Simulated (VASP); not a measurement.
# SrCrF4 (a cell with a defect) in VASP: single point with PBEsol+U

Aim: the single point of SrCrF4 (a cell with a defect) with PBEsol+U.

All numbers are computed with VASP 6.6.1; they aren't measurements. Logs are shortened: lines on timing, memory, paths and dates and some standing lists are left out, and cuts for length are marked.

## Step 1: The cell of the first run

The cell holds a defect, 48 atoms: a = 8.014 Å, b = 8.014 Å, c = 10.882 Å, α = 90.00°, β = 90.00°, γ = 90.00°.

## Step 2: Single point, PBEsol+U, collinear spin, ferromagnetic start

Input file INCAR:

```
SYSTEM = SrCrF4
PREC = Accurate ; ENCUT = 520
EDIFF = 1E-6 ; ISMEAR = -1
SIGMA = 0.01 ; LREAL = Auto
LASPH = .TRUE. ; NELM = 150
ALGO = Normal ; ISIF = 2
LWAVE = .FALSE. ; LCHARG = .FALSE.
ISPIN = 2 ; MAGMOM = 0 0 0 0 0 0 0 0 4 4 4 5 4 4 4 4 0 0 0 0 0 0 0 0 0 0 0 0 0 0 0 0 0 0 0 0 0 0 0 0 0 0 0 0 0 0 0 0
LORBIT = 11 ; NUPDOWN = 33.0
LMAXMIX = 4 ; LDAU = .TRUE.
LDAUTYPE = 2 ; LDAUL = -1 2 -1
LDAUU = 0 4.5 0 ; LDAUJ = 0 0 0
LDAUPRINT = 1 ; GGA = PS
NBANDS = 234 ; NELECT = 401.0
```

Input file KPOINTS:

```
regular mesh
0
G
  1 1 1
  0 0 0
```

Input file POSCAR:

```
SrCrF4
1.0
    5.6667690400      5.6667690400      0.0000000000
   -5.6667690400      5.6667690400      0.0000000000
    0.0000000000      0.0000000000     10.8816405400
Sr Cr F
8 8 32
Direct
   -0.0008030000      0.0004520000      0.7484600000
   -0.0008740000      0.4998030000      0.2514650000
    0.5018890000      0.0002340000      0.2514290000
    0.5019340000      0.5000640000      0.7484470000
   -0.0008510000      0.0002390000      0.2514360000
   -0.0007680000      0.5000670000      0.7484350000
    0.5019620000      0.0004510000      0.7484680000
    0.5018980000      0.4998090000      0.2514640000
    0.2505740000      0.2501050000      0.4999770000
    0.2505410000      0.7501330000     -0.0000160000
    0.7505470000      0.2501780000     -0.0000480000
    0.7505190000      0.7501410000      0.5000440000
    0.2505370000      0.2501510000     -0.0000680000
    0.2505520000      0.7501810000      0.4999270000
    0.7505400000      0.2502360000      0.5000140000
    0.7505440000      0.7500900000     -0.0000840000
    0.0713350000      0.2500390000      0.1258400000
    0.0762110000      0.7502510000      0.6288040000
    0.5652260000      0.2503490000      0.6240920000
    0.5674920000      0.7500170000      0.1265780000
    0.0713920000      0.2502650000      0.8739800000
    0.0762250000      0.7500110000      0.3710590000
    0.5653280000      0.2498750000      0.3758810000
    0.5678080000      0.7502380000      0.8731510000
    0.4297360000      0.2502620000      0.8740150000
    0.4248940000      0.7500120000      0.3710780000
    0.9356980000      0.2498760000      0.3758440000
    0.9335010000      0.7502300000      0.8731830000
    0.2505280000      0.4290880000      0.3737870000
    0.2505960000      0.9308490000      0.8749770000
    0.7505680000      0.4294640000      0.8755230000
    0.7505220000      0.9530060000      0.3662970000
    0.4296740000      0.2500370000      0.1258800000
    0.4249150000      0.7502470000      0.6288010000
    0.9359080000      0.2503440000      0.6240590000
    0.9333460000      0.7500190000      0.1266220000
    0.2505760000      0.4293680000      0.6260080000
    0.2504810000      0.9306070000      0.1251280000
    0.7505130000      0.4293490000      0.1244120000
    0.7505710000      0.9543680000      0.6333200000
    0.2505810000      0.0710580000      0.6261360000
    0.2504790000      0.5694660000      0.1250070000
    0.7505120000      0.0709740000      0.1244280000
    0.7505760000      0.5466790000      0.6333410000
    0.2505270000      0.0709040000      0.3739220000
    0.2506030000      0.5696590000      0.8748370000
    0.7505710000      0.0709390000      0.8755400000
    0.7505190000      0.5460620000      0.3665350000
```

Potentials or basis: VASP PAW PBE potentials, release 64 (Sr_sv, Cr_pv, F).

On the command line:

```console
cat potpaw_PBE.64/Sr_sv/POTCAR potpaw_PBE.64/Cr_pv/POTCAR potpaw_PBE.64/F/POTCAR > POTCAR
mpirun -np 1 vasp_gam > vasp.out
```

OUTCAR:

```text
SYSTEM = SrCrF4
   PREC = Accurate
   ENCUT = 520
   EDIFF = 1E-6
   ISMEAR = -1
   LREAL = Auto
   LASPH = .TRUE.
   NELM = 150
   ISIF = 2
   ISPIN = 2
   LORBIT = 11
   NUPDOWN = 33.0
   GGA = PS
   NELECT = 401.0

 ion  position               nearest neighbor table
   1  0.999  0.000  0.748-  40 2.38  18 2.47  35 2.47  28 2.48  41 2.48  47 2.49  21 2.49  30 2.50
                            15 3.91  12 3.91   9 3.92  14 3.92  11 3.93  16 3.93  13 3.94  10 3.95
   2  0.999  0.500  0.251-  48 2.38  22 2.47  27 2.47  36 2.48  29 2.48  39 2.49  17 2.49  42 2.50
                            15 3.91  12 3.91   9 3.92  14 3.92  11 3.93  16 3.94  13 3.94  10 3.95
   3  0.502  0.000  0.251-  32 2.38  23 2.47  26 2.47  20 2.48  45 2.48  43 2.49  33 2.49  38 2.50
                            15 3.91  12 3.91   9 3.92  14 3.92  11 3.93  16 3.93  13 3.94  10 3.94
   4  0.502  0.500  0.748-  44 2.38  19 2.47  34 2.47  24 2.48  37 2.48  31 2.49  25 2.49  46 2.50
                            15 3.91  12 3.91   9 3.92  14 3.92  11 3.93  16 3.93  13 3.94  10 3.95
   5  0.999  0.000  0.251-  32 2.38  27 2.47  22 2.47  36 2.48  45 2.48  43 2.49  17 2.49  38 2.50
                            15 3.91  12 3.91   9 3.92  14 3.92  11 3.93  16 3.93  13 3.94  10 3.95
   6  0.999  0.500  0.748-  44 2.38  35 2.47  18 2.47  28 2.48  37 2.48  31 2.49  21 2.49  46 2.50
                            15 3.91  12 3.91   9 3.92  14 3.92  11 3.93  16 3.93  13 3.94  10 3.95
   7  0.502  0.000  0.748-  40 2.38  34 2.47  19 2.47  24 2.48  41 2.48  47 2.49  25 2.49  30 2.50
                            15 3.91  12 3.91   9 3.92  14 3.92  11 3.93  16 3.93  13 3.94  10 3.95
   8  0.502  0.500  0.251-  48 2.38  26 2.47  23 2.47  20 2.48  29 2.48  39 2.49  33 2.49  42 2.50
                            15 3.91  12 3.91   9 3.92  14 3.92  11 3.93  16 3.94  13 3.94  10 3.95
   9  0.251  0.250  0.500-  29 1.99  41 1.99  45 1.99  37 1.99   1 3.92   7 3.92   8 3.92   2 3.92
[... 45 lines left out ...]
  47  0.751  0.071  0.876-  11 1.97   7 2.49   1 2.49
  48  0.751  0.546  0.367-  12 2.19   2 2.38   8 2.38

  LATTYP: Found a simple tetragonal cell.
 ALAT       =     8.0140216312
 C/A-ratio  =     1.3578252020

  Lattice vectors:

 A1 = (   5.6667690400,   5.6667690400,   0.0000000000)
 A2 = (  -5.6667690400,   5.6667690400,   0.0000000000)
 A3 = (   0.0000000000,   0.0000000000,  10.8816405400)

Analysis of symmetry for initial positions (statically):
=====================================================================
 Subroutine PRICEL returns:
 Original cell was already a primitive cell.

 Routine SETGRP: Setting up the symmetry group for a
 simple tetragonal supercell.

 Subroutine GETGRP returns: Found  1 space group operations
 (whereof  1 operations were pure point group operations)
 out of a pool of 16 trial point group operations.

The static configuration has the point symmetry C_1 .

Analysis of symmetry for dynamics (positions and initial velocities):
=====================================================================
 Subroutine PRICEL returns:
 Original cell was already a primitive cell.

 Routine SETGRP: Setting up the symmetry group for a
 simple tetragonal supercell.

 Subroutine GETGRP returns: Found  1 space group operations
 (whereof  1 operations were pure point group operations)
 out of a pool of 16 trial point group operations.

The dynamic configuration has the point symmetry C_1 .

Analysis of structural, dynamic, and magnetic symmetry:
=====================================================================
 Subroutine PRICEL returns:
 Original cell was already a primitive cell.

 Routine SETGRP: Setting up the symmetry group for a
 simple tetragonal supercell.

 Subroutine GETGRP returns: Found  1 space group operations
 (whereof  1 operations were pure point group operations)
 out of a pool of 16 trial point group operations.

The overall configuration has the point symmetry C_1 .

 Subroutine INISYM returns: Found  1 space group operations
 (whereof  1 operations are pure point group operations),
 and found     1 'primitive' translations

[... 190 lines left out ...]
   J (eV)           for each species LDAUJ =   0.0  0.0  0.0
   GGA     = PS    functional components
   LHFCALC =     F    Hartree Fock is set to
   AEXX    =    0.0000 exact exchange contribution
   IVDW    =     0    specifies the selected vdW correction
   LEPSILON=     F    determine dielectric tensor
   LRPA    =     F    only Hartree local field effects (RPA)
 spin polarized calculation
  energy-cutoff  :      520.00
  volume of cell :      698.87
 maximum number of plane-waves:      9397
 NGX is ok and might be reduce to    60
   NGX = 29   NGY = 29   NGZ = 41

atom =   9  type =  2  l = 2

 onsite density matrix

spin component  1
[... 248 lines left out ...]
  o =  0.0145  v =  0.0000  0.0000  0.0000  0.0000  0.0000  0.0005  0.6980  0.0008 -0.6981  0.1598      0.0000  0.0000  0.0000  0.0000  0.0000  0.0000  0.0000  0.0000  0.0000  0.0000
  o =  0.0147  v =  0.0000  0.0000  0.0000  0.0000  0.0000 -0.0001 -0.1134 -0.0001  0.1126  0.9871      0.0000  0.0000  0.0000  0.0000  0.0000  0.0000  0.0000  0.0000  0.0000  0.0000
  o =  0.0242  v =  0.0000  0.0000  0.0000  0.0000  0.0000  0.0986  0.0013 -0.9951  0.0003  0.0000      0.0000  0.0000  0.0000  0.0000  0.0000  0.0000  0.0000  0.0000  0.0000  0.0000
  o =  0.0314  v =  0.0000  0.0000  0.0000  0.0000  0.0000 -0.9951  0.0011 -0.0986  0.0003 -0.0000      0.0000  0.0000  0.0000  0.0000  0.0000  0.0000  0.0000  0.0000  0.0000  0.0000
  o =  0.1162  v =  0.0000  0.0000  0.0000  0.0000  0.0000 -0.0008 -0.7071 -0.0012 -0.7071 -0.0006      0.0000  0.0000  0.0000  0.0000  0.0000  0.0000  0.0000  0.0000  0.0000  0.0000
  o =  0.1646  v =  0.0000  0.7071  0.0009  0.7071  0.0008  0.0000  0.0000  0.0000  0.0000  0.0000      0.0000  0.0000  0.0000  0.0000  0.0000  0.0000  0.0000  0.0000  0.0000  0.0000
  o =  0.9110  v =  0.8661 -0.0035  0.4998  0.0029  0.0000  0.0000  0.0000  0.0000  0.0000  0.0000      0.0000  0.0000  0.0000  0.0000  0.0000  0.0000  0.0000  0.0000  0.0000  0.0000
  o =  0.9417  v = -0.0000 -0.0046 -0.0000  0.0057 -1.0000  0.0000  0.0000  0.0000  0.0000  0.0000      0.0000  0.0000  0.0000  0.0000  0.0000  0.0000  0.0000  0.0000  0.0000  0.0000
  o =  0.9456  v =  0.0029  0.7071  0.0040 -0.7071 -0.0073  0.0000  0.0000  0.0000  0.0000  0.0000      0.0000  0.0000  0.0000  0.0000  0.0000  0.0000  0.0000  0.0000  0.0000  0.0000
  o =  0.9558  v = -0.4998 -0.0019  0.8661  0.0009 -0.0000  0.0000  0.0000  0.0000  0.0000  0.0000      0.0000  0.0000  0.0000  0.0000  0.0000  0.0000  0.0000  0.0000  0.0000  0.0000

 number of electron     400.9999894 magnetization      33.0000013

 Free energy of the ion-electron system (eV)
  ---------------------------------------------------
  ext. energy  EPLUGINS =         0.00000000
  ---------------------------------------------------
  free energy    TOTEN  =      -288.90043675 eV

  energy without entropy =     -288.90043675  energy(sigma->0) =     -288.90043675

 E-fermi :  -0.7499     XC(G=0):  -9.7644

 val. band max:        4.6315237913   @ k =   0.0000   0.0000   0.0000
 cond. band min:       4.8593128732   @ k =   0.0000   0.0000   0.0000
 fundamental gap:      0.2277890819
 Fermi energy:         4.8420001393

 spin component 1

 k-point     1 :       0.0000    0.0000    0.0000
  band No.  band energies     occupation
      1     -41.5986      1.00000
      2     -41.5979      1.00000
      3     -41.3637      1.00000
      4     -41.3586      1.00000
      5     -41.3074      1.00000
      6     -41.3013      1.00000
[... 204 lines left out ...]
    211       1.2125      1.00000
    212       1.3015      1.00000
 Fermi energy:        -0.7498586450

 spin component 2

 k-point     1 :       0.0000    0.0000    0.0000
  band No.  band energies     occupation
      1     -38.0627      1.00000
      2     -38.0562      1.00000
      3     -37.8413      1.00000
      4     -37.8305      1.00000
      5     -37.7829      1.00000
      6     -37.7677      1.00000
[... 204 lines left out ...]
    211       7.7164      0.00000
    212       7.7619      0.00000
 [bands above 212 left out]

------------------------ aborting loop because EDIFF is reached ----------------------------------------

  FORCE on cell =-STRESS in cart. coord.  units (eV):
  Direction    XX          YY          ZZ          XY          YZ          ZX
  --------------------------------------------------------------------------------------
  -------------------------------------------------------------------------------------
  Total       10.9781579     10.9741693     13.4492296     -1.1128325      0.3831469     -0.3740842
  in kB       25.1677654     25.1586215     30.8327736     -2.5512027      0.8783760     -0.8575996
  external PRESSURE =      27.0530535 kB  Pullay stress =       0.0000000 kB

 VOLUME and BASIS-vectors are now :
 -----------------------------------------------------------------------------
  energy-cutoff  :      520.00
  volume of cell :      698.87
      direct lattice vectors                 reciprocal lattice vectors
     5.666769040  5.666769040  0.000000000     0.088233700  0.088233700  0.000000000
    -5.666769040  5.666769040  0.000000000    -0.088233700  0.088233700  0.000000000
     0.000000000  0.000000000 10.881640540     0.000000000  0.000000000  0.091897908

 POSITION                                       TOTAL-FORCE (eV/Angst)
 -----------------------------------------------------------------------------------
      5.65966      5.66478      8.14447        -0.003828      0.038104     -0.117471
      2.82955      8.49408      2.73635         0.037470     -0.003815      0.117469
      2.84276      2.84542      2.73596        -0.050246     -0.006874      0.109145
      0.01060      5.67809      8.14433        -0.005182     -0.053076     -0.109094
      5.66059      5.66330      2.73604         0.006586      0.049473      0.109057
      2.82865      8.49618      8.14420         0.052191      0.003909     -0.108442
[... 40 lines left out ...]
      3.85132      4.65531      9.52731         0.122262     -0.122826     -0.007616
      1.15861      7.34743      3.98850         0.073227     -0.075691     -0.035153
 -----------------------------------------------------------------------------------
    total drift:                               -0.006820      0.024589      0.003449

  FREE ENERGIE OF THE ION-ELECTRON SYSTEM (eV)
  ---------------------------------------------------
  free  energy   TOTEN  =      -288.9004367539 eV

  energy  without entropy=     -288.9004367536  energy(sigma->0) =     -288.90043675

 total charge

# of ion       s       p       d       tot
------------------------------------------
    1        1.999   5.785   0.203   7.987
    2        1.999   5.785   0.203   7.987
    3        1.999   5.785   0.203   7.987
    4        1.999   5.785   0.203   7.987
    5        1.999   5.785   0.203   7.987
    6        1.999   5.785   0.203   7.987
[... 40 lines left out ...]
   47        1.732   4.374   0.000   6.105
   48        1.733   4.363   0.000   6.097
--------------------------------------------------
tot         72.999 235.481  34.905 343.385

 magnetization (x)

# of ion       s       p       d       tot
------------------------------------------
    1        0.001   0.000   0.002   0.004
    2        0.001   0.000   0.002   0.004
    3        0.001   0.000   0.003   0.003
    4        0.001   0.000   0.003   0.003
    5        0.001   0.000   0.003   0.003
    6        0.001   0.000   0.003   0.003
[... 40 lines left out ...]
   47        0.001  -0.001   0.000  -0.001
   48        0.003   0.007   0.000   0.011
--------------------------------------------------
tot          0.519   0.140  30.253  30.912
```

Run time: 14 min. Hardware: 1 thread of Intel Xeon Platinum 8375C at 2.90GHz (Ice Lake), shared host; peak memory 0.95 GiB.

What came out:

```
Free energy                                           : -288.9004 eV
Largest force                                         : 0.295 eV/Å
Net moment                                            : 33.00 μB per cell
Site moments                                          : Sr +0.00; Cr +3.79, +3.78, +4.37 (each value once); F -0.00, +0.00, +0.01 (each value once) μB
Valence electrons inside the program's atomic spheres : Sr 7.99; Cr 10.51, 10.54, 10.65, 10.52, 10.47, 10.46 (each value once); F 6.10, 6.11 (each value once)
```

Forces on the atoms (eV/Å):
```
Sr  -0.004  0.038 -0.117
Sr   0.037 -0.004  0.117
Sr  -0.050 -0.007  0.109
Sr  -0.005 -0.053 -0.109
Sr   0.007  0.049  0.109
Sr   0.052  0.004 -0.108
Sr  -0.039  0.003 -0.118
Sr   0.004 -0.038  0.117
Cr  -0.001  0.003  0.001
Cr  -0.002  0.003  0.000
Cr  -0.002  0.004 -0.001
Cr   0.001  0.000 -0.002
Cr   0.003  0.003 -0.001
Cr   0.004  0.003  0.002
Cr   0.003  0.003  0.001
Cr   0.003  0.002  0.000
F   -0.082 -0.088  0.037
F   -0.069 -0.077  0.135
F   -0.093 -0.080  0.071
F    0.129  0.134 -0.227
F   -0.086 -0.083 -0.037
F   -0.077 -0.069 -0.137
F   -0.081 -0.095 -0.073
F    0.130  0.124  0.224
F    0.082  0.087 -0.040
F    0.067  0.075 -0.133
F    0.093  0.078 -0.071
F   -0.128 -0.132  0.231
F   -0.079  0.079 -0.081
F   -0.065  0.066 -0.026
F   -0.115  0.115 -0.008
F    0.045 -0.046  0.110
F    0.087  0.082  0.041
F    0.075  0.068  0.134
F    0.077  0.092  0.069
F   -0.129 -0.124 -0.220
F   -0.076  0.074  0.083
F   -0.060  0.060  0.026
F   -0.124  0.122  0.006
F   -0.074  0.072  0.035
F    0.078 -0.079  0.080
F    0.067 -0.065  0.026
F    0.114 -0.117  0.007
F   -0.049  0.048 -0.109
F    0.076 -0.078 -0.083
F    0.061 -0.059 -0.027
F    0.122 -0.123 -0.008
F    0.073 -0.076 -0.035
```

Eigenvalues of the final occupation matrices:
```
     site  spin  trace               eigenvalues
 site 9 d     1   3.93  0.17 0.91 0.94 0.95 0.96
 site 9 d     2   0.22  0.02 0.02 0.03 0.03 0.12
site 10 d     1   3.93  0.18 0.91 0.94 0.95 0.96
site 10 d     2   0.22  0.02 0.02 0.03 0.03 0.13
site 11 d     1   3.94  0.19 0.90 0.94 0.95 0.96
site 11 d     2   0.23  0.02 0.02 0.03 0.04 0.13
site 12 d     1   4.40  0.71 0.90 0.91 0.92 0.96
site 12 d     2   0.07  0.00 0.01 0.01 0.01 0.04
site 13 d     1   3.93  0.17 0.91 0.94 0.95 0.96
site 13 d     2   0.22  0.02 0.02 0.03 0.03 0.13
site 14 d     1   3.93  0.18 0.90 0.94 0.95 0.96
site 14 d     2   0.22  0.02 0.02 0.03 0.03 0.13
```

Caveat: the k points lie up to 0.78 Å⁻¹ apart; the cell carries a net charge on a neutralising background, which shifts energy and pressure; the cell is charged against a uniform background, so pressure and absolute levels hang on convention; the PAW data sets were made with another functional, which shifts forces and pressure a little; the total moment is fixed, so each spin has its own Fermi level and the state may be an excited one; the run started ferromagnetic, and an antiferromagnetic order may lie lower in energy. The state reached can hang on the start; a lower one may exist.
